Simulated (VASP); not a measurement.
## Results of a VASP single-point calculation on MgAgF₃ (strained database structure)

POSCAR

```
Mg Ag F
 1.0000000000000000
     4.1189826081999996    0.0000000000000000    0.0000000000000000
     0.0000000000000000    4.1189826081999996    0.0000000000000000
     0.0000000000000000    0.0000000000000000    4.1189826081999996
 Mg  Ag  F
   1   1   3
Cartesian
  0.0000000000000000  0.0000000000000000  0.0000000000000000
  2.0594913040999994  2.0594913040999994  2.0594913040999994
  2.0594913040999994  0.0000000000000000  0.0000000000000000
  0.0000000000000000  2.0594913040999994  0.0000000000000000
  0.0000000000000000  0.0000000000000000  2.0594913040999994
```

| Property | Result |
| --- | --- |
| gap between bands v and c | 2.62 eV |
| least direct gap | 3.09 eV |

Band v is the last that the valence electrons fill when counted band by band, and c is the next. Levels in eV from the top of v:

```json
{"point": "Γ", "v−1": "-0.47", "v": "-0.47", "c": "2.62", "c+1": "10.93"}
{"point": "X", "v−1": "0.00", "v": "0.00", "c": "5.10", "c+1": "7.15"}
{"point": "M", "v−1": "0.00", "v": "0.00", "c": "5.92", "c+1": "8.73"}
{"point": "R", "v−1": "-0.35", "v": "-0.35", "c": "5.39", "c+1": "10.42"}
```

Which of these levels of theory gave these results?
A. PBE0
B. PBE with spin–orbit coupling
C. PBE
D. LDA
E. HSE06
F. r²SCAN
G. PBEsol

F.

The INCAR was:

```
IBRION = -1
NBANDS = 25
ALGO = Normal
PREC = Accurate
NSW = 0
EDIFF = 1E-7
LWAVE = .FALSE.
ISIF = 2
METAGGA = R2SCAN
LCHARG = .TRUE.
ENCUT = 520
LASPH = .TRUE.
LELF = .TRUE.
LREAL = .FALSE.
SIGMA = 0.01
ISMEAR = 0
NELM = 120
```

Run time: the r2SCAN single point behind this (5 atoms in its input) took 77 s (wall time) on one MPI rank of Intel Xeon Platinum 8488C. Launch command: `mpirun -np 1 vasp_std`. The host was shared with other jobs, which can slow a run.
